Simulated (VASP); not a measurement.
# CaAl2Ge2 (P-3m1) in VASP: further runs

Runs on CaAl2Ge2. Level: PBE. Tasks: single point.

Everything below comes from runs of VASP 6.6.1. Logs are shortened: lines on timing, memory, paths and dates and some standing lists are left out, and cuts for length are marked.

## 1. The structure

The structure is trigonal, space group P-3m1 (No. 164). The conventional cell has a = 4.195 Å, b = 4.195 Å, c = 7.210 Å, α = 90.00°, β = 90.00°, γ = 120.00°. Around Ca (site symmetry -3m) lie 6 Ge at 3.07 Å. Al (site symmetry 3m) has 4 Ge at 2.55 to 2.65 Å as nearest neighbours. Ge (site symmetry 3m) is surrounded by 4 Al at 2.55 to 2.65 Å.

## 2. Single point, PBE

Input file INCAR:

```
SYSTEM = CaAl2Ge2
PREC = Accurate
ENCUT = 520
EDIFF = 1E-6
ISMEAR = -1
SIGMA = 0.0124
LREAL = .False.
LASPH = .True.
NELM = 60
ALGO = Fast
ISIF = 2
LWAVE = .False.
LCHARG = .True.
GGA = PE
LELF = .True.
LVHAR = .True.
NBANDS = 30
```

Input file KPOINTS:

```
Automatic mesh
0
Gamma
  5 5 3
  0 0 0
```

Input file POSCAR:

```
CaAl2Ge2
1.0
    4.1954640000      0.0000000000      0.0000000000
   -2.0977320000      3.6333830000      0.0000000000
    0.0000000000      0.0000000000      7.2103220000
Ca Al Ge
1 2 2
Direct
    0.0000000000      0.0000000000      0.0000000000
    0.3333000000      0.6667000000      0.6293000000
    0.6667000000      0.3333000000      0.3707000000
    0.3333000000      0.6667000000      0.2621700000
    0.6667000000      0.3333000000      0.7378300000
```

Potentials or basis: VASP PAW PBE potentials, release 64 (Ca_sv, Al, Ge_d).

Command:

```sh
> cat potpaw_PBE.64/Ca_sv/POTCAR potpaw_PBE.64/Al/POTCAR potpaw_PBE.64/Ge_d/POTCAR > POTCAR
> mpirun -np 1 vasp_std > vasp.out
```

OUTCAR:

```text
SYSTEM = CaAl2Ge2
   PREC = Accurate
   ENCUT = 520
   EDIFF = 1E-6
   ISMEAR = -1
   LREAL = .False.
   LASPH = .True.
   NELM = 60
   ISIF = 2
   GGA = PE

 ion  position               nearest neighbor table
   1  0.000  0.000  0.000-
   2  0.333  0.667  0.629-   5 2.55   5 2.55   5 2.55   4 2.65   3 3.06   3 3.06   3 3.06
   3  0.667  0.333  0.371-   4 2.55   4 2.55   4 2.55   5 2.65   2 3.06   2 3.06   2 3.06
   4  0.333  0.667  0.262-   3 2.55   3 2.55   3 2.55   2 2.65
   5  0.667  0.333  0.738-   2 2.55   2 2.55   2 2.55   3 2.65

  LATTYP: Found a hexagonal cell.
 ALAT       =     4.1954640000
 C/A-ratio  =     1.7185994207

  Lattice vectors:

 A1 = (   4.1954640000,   0.0000000000,   0.0000000000)
 A2 = (  -2.0977320000,   3.6333830000,   0.0000000000)
 A3 = (   0.0000000000,   0.0000000000,   7.2103220000)

Analysis of symmetry for initial positions (statically):
=====================================================================
 Subroutine PRICEL returns:
 Original cell was already a primitive cell.

 Routine SETGRP: Setting up the symmetry group for a
 hexagonal supercell.

 Subroutine GETGRP returns: Found  4 space group operations
 (whereof  4 operations were pure point group operations)
 out of a pool of 24 trial point group operations.

The static configuration has the point symmetry C_2h.

Analysis of symmetry for dynamics (positions and initial velocities):
=====================================================================
 Subroutine PRICEL returns:
 Original cell was already a primitive cell.

 Routine SETGRP: Setting up the symmetry group for a
 hexagonal supercell.

 Subroutine GETGRP returns: Found  4 space group operations
 (whereof  4 operations were pure point group operations)
 out of a pool of 24 trial point group operations.

The dynamic configuration has the point symmetry C_2h.

 Subroutine INISYM returns: Found  4 space group operations
 (whereof  4 operations are pure point group operations),
 and found     1 'primitive' translations

----------------------------------------------------------------------------------------

                                     Primitive cell

  volume of cell :     109.9122

  direct lattice vectors                    reciprocal lattice vectors
     4.195464000  0.000000000  0.000000000     0.238352659  0.137612798  0.000000000
    -2.097732000  3.633383000  0.000000000     0.000000000  0.275225596  0.000000000
     0.000000000  0.000000000  7.210322000     0.000000000  0.000000000  0.138690061

  length of vectors
     4.195464000  4.195467980  7.210322000     0.275225857  0.275225596  0.138690061

  position of ions in fractional coordinates (direct lattice)
     0.000000000  0.000000000  0.000000000
     0.333300000  0.666700000  0.629300000
     0.666700000  0.333300000  0.370700000
     0.333300000  0.666700000  0.262170000
     0.666700000  0.333300000  0.737830000

  ion indices of the primitive-cell ions
   primitive index   ion index
                 1           1
                 2           2
                 3           3
                 4           4
                 5           5

----------------------------------------------------------------------------------------

 KPOINTS: Automatic mesh

Automatic generation of k-mesh.
 Grid dimensions read from file:
 generate k-points for:    5    5    3

 Generating k-lattice:

  Cartesian coordinates                     Fractional coordinates (reciprocal lattice)
     0.047670532  0.027522560  0.000000000     0.200000000  0.000000000  0.000000000
     0.000000000  0.055045119  0.000000000     0.000000000  0.200000000  0.000000000
     0.000000000  0.000000000  0.046230020     0.000000000  0.000000000  0.333333333

  Length of vectors
     0.055045171  0.055045119  0.046230020

  Shift w.r.t. Gamma in fractional coordinates (k-lattice)
     0.000000000  0.000000000  0.000000000

 Subroutine IBZKPT returns following result:
 ===========================================

 Found     24 irreducible k-points:

 Following reciprocal coordinates:
            Coordinates               Weight
  0.000000  0.000000  0.000000      1.000000
  0.200000 -0.000000  0.000000      4.000000
 -0.200000  0.200000  0.000000      2.000000
  0.400000 -0.000000  0.000000      4.000000
 -0.400000  0.400000  0.000000      2.000000
  0.200000  0.200000  0.000000      2.000000
[... 16 lines left out ...]
  0.400000  0.400000  0.333333      4.000000
 -0.400000 -0.200000  0.333333      4.000000
   k-points           NKPTS =     24   k-points in BZ     NKDIM =     24   number of bands    NBANDS=     30
   number of dos      NEDOS =    301   number of ions     NIONS =      5
   total plane-waves  NPLWV =  55296
   dimension x,y,z NGX =    32 NGY =   32 NGZ =   54
   dimension x,y,z NGXF=    64 NGYF=   64 NGZF=  108
   ions per type =               1   2   2
   NGX,Y,Z   is equivalent  to a cutoff of  12.68, 12.68, 12.45 a.u.
   NGXF,Y,Z  is equivalent  to a cutoff of  25.36, 25.36, 24.90 a.u.
 SYSTEM =  CaAl2Ge2
   PREC   = accura    normal or accurate (medium, high low for compatibility)
   ISTART =      0    job   : 0-new  1-cont  2-samecut
   ICHARG =      2    charge: 1-file 2-atom 10-const
   ISPIN  =      1    spin polarized calculation?
   LNONCOLLINEAR =      F non collinear calculations
   LSORBIT =      F    spin-orbit coupling
   LASPH  =      T    aspherical Exc in radial PAW
   ENCUT  =  520.0 eV  38.22 Ry    6.18 a.u.   7.80  7.80 13.41*2*pi/ulx,y,z
   NELM   =     60;   NELMIN=  2; NELMDL= -5     # of ELM steps
   EDIFF  = 0.1E-05   stopping-criterion for ELM
   LREAL  =      F    real-space projection
[... 7 lines left out ...]
   TEBEG  =    0.0;   TEEND  =   0.0 temperature during run
   PSTRESS=    0.0 pullay stress
   NELECT =      44.0000    total number of electrons
   NUPDOWN=      -1.0000    fix difference up-down
   EMIN   =  10.00;   EMAX   =-10.00  energy-range for DOS
   EFERMI =   0.00;   METHOD = LEGACY
   ISMEAR =    -1;   SIGMA  =   0.01  broadening in eV -4-tet -1-fermi 0-gaus
   EFERMI_NEDOS =   21; number of points for ismear=-14 and -15
   IALGO  =     68    algorithm
   IMIX   =      4    mixing-type and parameters
     AMIX     =   0.40;   BMIX     =  1.00
     AMIX_MAG =   1.60;   BMIX_MAG =  1.00
  volume/ion in A,a.u.               =      21.98       148.34
  Fermi-wavevector in a.u.,A,eV,Ry     =   1.206546  2.280041 19.806716  1.455753
  Thomas-Fermi vector in A             =   2.342210
   LORBIT       =      0    0 simple, 1 ext, 2 COOP (PROOUT), +10 PAW based schemes
   GGA     = PE    functional components
   LHFCALC =     F    Hartree Fock is set to
   AEXX    =    0.0000 exact exchange contribution
   IVDW    =     0    specifies the selected vdW correction
   LEPSILON=     F    determine dielectric tensor
   LRPA    =     F    only Hartree local field effects (RPA)
 non-spin polarized calculation
 RMM-DIIS sequential band-by-band and
  energy-cutoff  :      520.00
  volume of cell :      109.91
 maximum number of plane-waves:      2985
   NGX = 15   NGY = 15   NGZ = 27

 number of electron      44.0000000 magnetization

 Free energy of the ion-electron system (eV)
  ---------------------------------------------------
  ext. energy  EPLUGINS =         0.00000000
  ---------------------------------------------------
  free energy    TOTEN  =       -20.34789761 eV

  energy without entropy =      -20.34663092  energy(sigma->0) =      -20.34726426

 E-fermi :   5.1955     XC(G=0):  -9.6510

 val. band max:        5.1149940362   @ k =   0.0000   0.0000   0.0000
 cond. band min:       5.2034817972   @ k =  -0.4000   0.4000   0.0000
 fundamental gap:      0.0884877610
 Fermi energy:         5.1954937286

 k-point     1 :       0.0000    0.0000    0.0000
  band No.  band energies     occupation
      1     -36.0150      2.00000
      2     -18.7371      2.00000
      3     -18.7371      2.00000
      4     -18.7355      2.00000
      5     -18.7355      2.00000
      6     -18.7314      2.00000
[... 22 lines left out ...]
     29       8.0429      0.00000
     30       8.0796      0.00000

 k-point     2 :       0.2000   -0.0000    0.0000
  band No.  band energies     occupation
      1     -36.0136      2.00000
      2     -18.7382      2.00000
      3     -18.7373      2.00000
      4     -18.7358      2.00000
      5     -18.7337      2.00000
      6     -18.7304      2.00000
[... 22 lines left out ...]
     29       8.7852      0.00000
     30       9.5351      0.00000

 k-point     3 :      -0.2000    0.2000    0.0000
  band No.  band energies     occupation
      1     -36.0136      2.00000
      2     -18.7382      2.00000
      3     -18.7373      2.00000
      4     -18.7357      2.00000
      5     -18.7337      2.00000
      6     -18.7304      2.00000
[... 22 lines left out ...]
     29       8.7850      0.00000
     30       9.5344      0.00000

 k-point     4 :       0.4000   -0.0000    0.0000
  band No.  band energies     occupation
      1     -36.0115      2.00000
      2     -18.7397      2.00000
      3     -18.7373      2.00000
      4     -18.7364      2.00000
      5     -18.7315      2.00000
      6     -18.7292      2.00000
[... 22 lines left out ...]
     29       9.5729      0.00000
     30       9.8402      0.00000

 k-point     5 :      -0.4000    0.4000    0.0000
  band No.  band energies     occupation
      1     -36.0115      2.00000
      2     -18.7397      2.00000
      3     -18.7373      2.00000
      4     -18.7364      2.00000
      5     -18.7315      2.00000
      6     -18.7292      2.00000
[... 22 lines left out ...]
     29       9.5728      0.00000
     30       9.8354      0.00000
[... 526 lines left out ...]
     29       9.1349      0.00000
     30       9.5747      0.00000

 k-point    22 :       0.4000    0.2000    0.3333
  band No.  band energies     occupation
      1     -36.0108      2.00000
      2     -18.7399      2.00000
      3     -18.7369      2.00000
      4     -18.7350      2.00000
      5     -18.7329      2.00000
      6     -18.7284      2.00000
[... 22 lines left out ...]
     29       9.5423      0.00000
     30      10.1453      0.00000

 k-point    23 :       0.4000    0.4000    0.3333
  band No.  band energies     occupation
      1     -36.0108      2.00000
      2     -18.7399      2.00000
      3     -18.7369      2.00000
      4     -18.7350      2.00000
      5     -18.7329      2.00000
      6     -18.7284      2.00000
[... 22 lines left out ...]
     29       9.5502      0.00000
     30      10.1726      0.00000

 k-point    24 :      -0.4000   -0.2000    0.3333
  band No.  band energies     occupation
      1     -36.0108      2.00000
      2     -18.7399      2.00000
      3     -18.7369      2.00000
      4     -18.7350      2.00000
      5     -18.7329      2.00000
      6     -18.7284      2.00000
[... 22 lines left out ...]
     29       9.5298      0.00000
     30      10.1734      0.00000

------------------------ aborting loop because EDIFF is reached ----------------------------------------

  FORCE on cell =-STRESS in cart. coord.  units (eV):
  Direction    XX          YY          ZZ          XY          YZ          ZX
  --------------------------------------------------------------------------------------
  -------------------------------------------------------------------------------------
  Total        0.3749907      0.3833180     -0.5631378      0.0072108      0.0009857     -0.0017073
  in kB        5.4661966      5.5875824     -8.2087951      0.1051111      0.0143685     -0.0248873
  external PRESSURE =       0.9483280 kB  Pullay stress =       0.0000000 kB

 VOLUME and BASIS-vectors are now :
 -----------------------------------------------------------------------------
  energy-cutoff  :      520.00
  volume of cell :      109.91
      direct lattice vectors                 reciprocal lattice vectors
     4.195464000  0.000000000  0.000000000     0.238352659  0.137612798  0.000000000
    -2.097732000  3.633383000  0.000000000     0.000000000  0.275225596  0.000000000
     0.000000000  0.000000000  7.210322000     0.000000000  0.000000000  0.138690061

 POSITION                                       TOTAL-FORCE (eV/Angst)
 -----------------------------------------------------------------------------------
      0.00000      0.00000      0.00000        -0.000000      0.000000      0.000000
     -0.00021      2.42238      4.53746         0.002380     -0.001374     -0.079551
      2.09794      1.21101      2.67287        -0.002380      0.001374      0.079551
     -0.00021      2.42238      1.89033         0.002422     -0.001398     -0.064909
      2.09794      1.21101      5.31999        -0.002422      0.001398      0.064909
 -----------------------------------------------------------------------------------
    total drift:                                0.000000      0.000000      0.000000

  FREE ENERGIE OF THE ION-ELECTRON SYSTEM (eV)
  ---------------------------------------------------
  free  energy   TOTEN  =       -20.3478976074 eV

  energy  without entropy=      -20.3466309201  energy(sigma->0) =      -20.34726426
```

It took 6.6 min on 1 thread of AMD EPYC, shared host; peak memory 0.23 GiB.

Results:

```yaml
Free_energy: -20.3479 eV
Pressure: 0.1 GPa
Largest_force: 0.080 eV/Å
Band_gap_on_the_k_mesh: none (metal or under the smearing width)
```

Forces on the atoms (eV/Å):
```
Ca   0.000  0.000  0.000
Al   0.002 -0.001 -0.080
Al  -0.002  0.001  0.080
Ge   0.002 -0.001 -0.065
Ge  -0.002  0.001  0.065
```

[end of part 1 of 2]
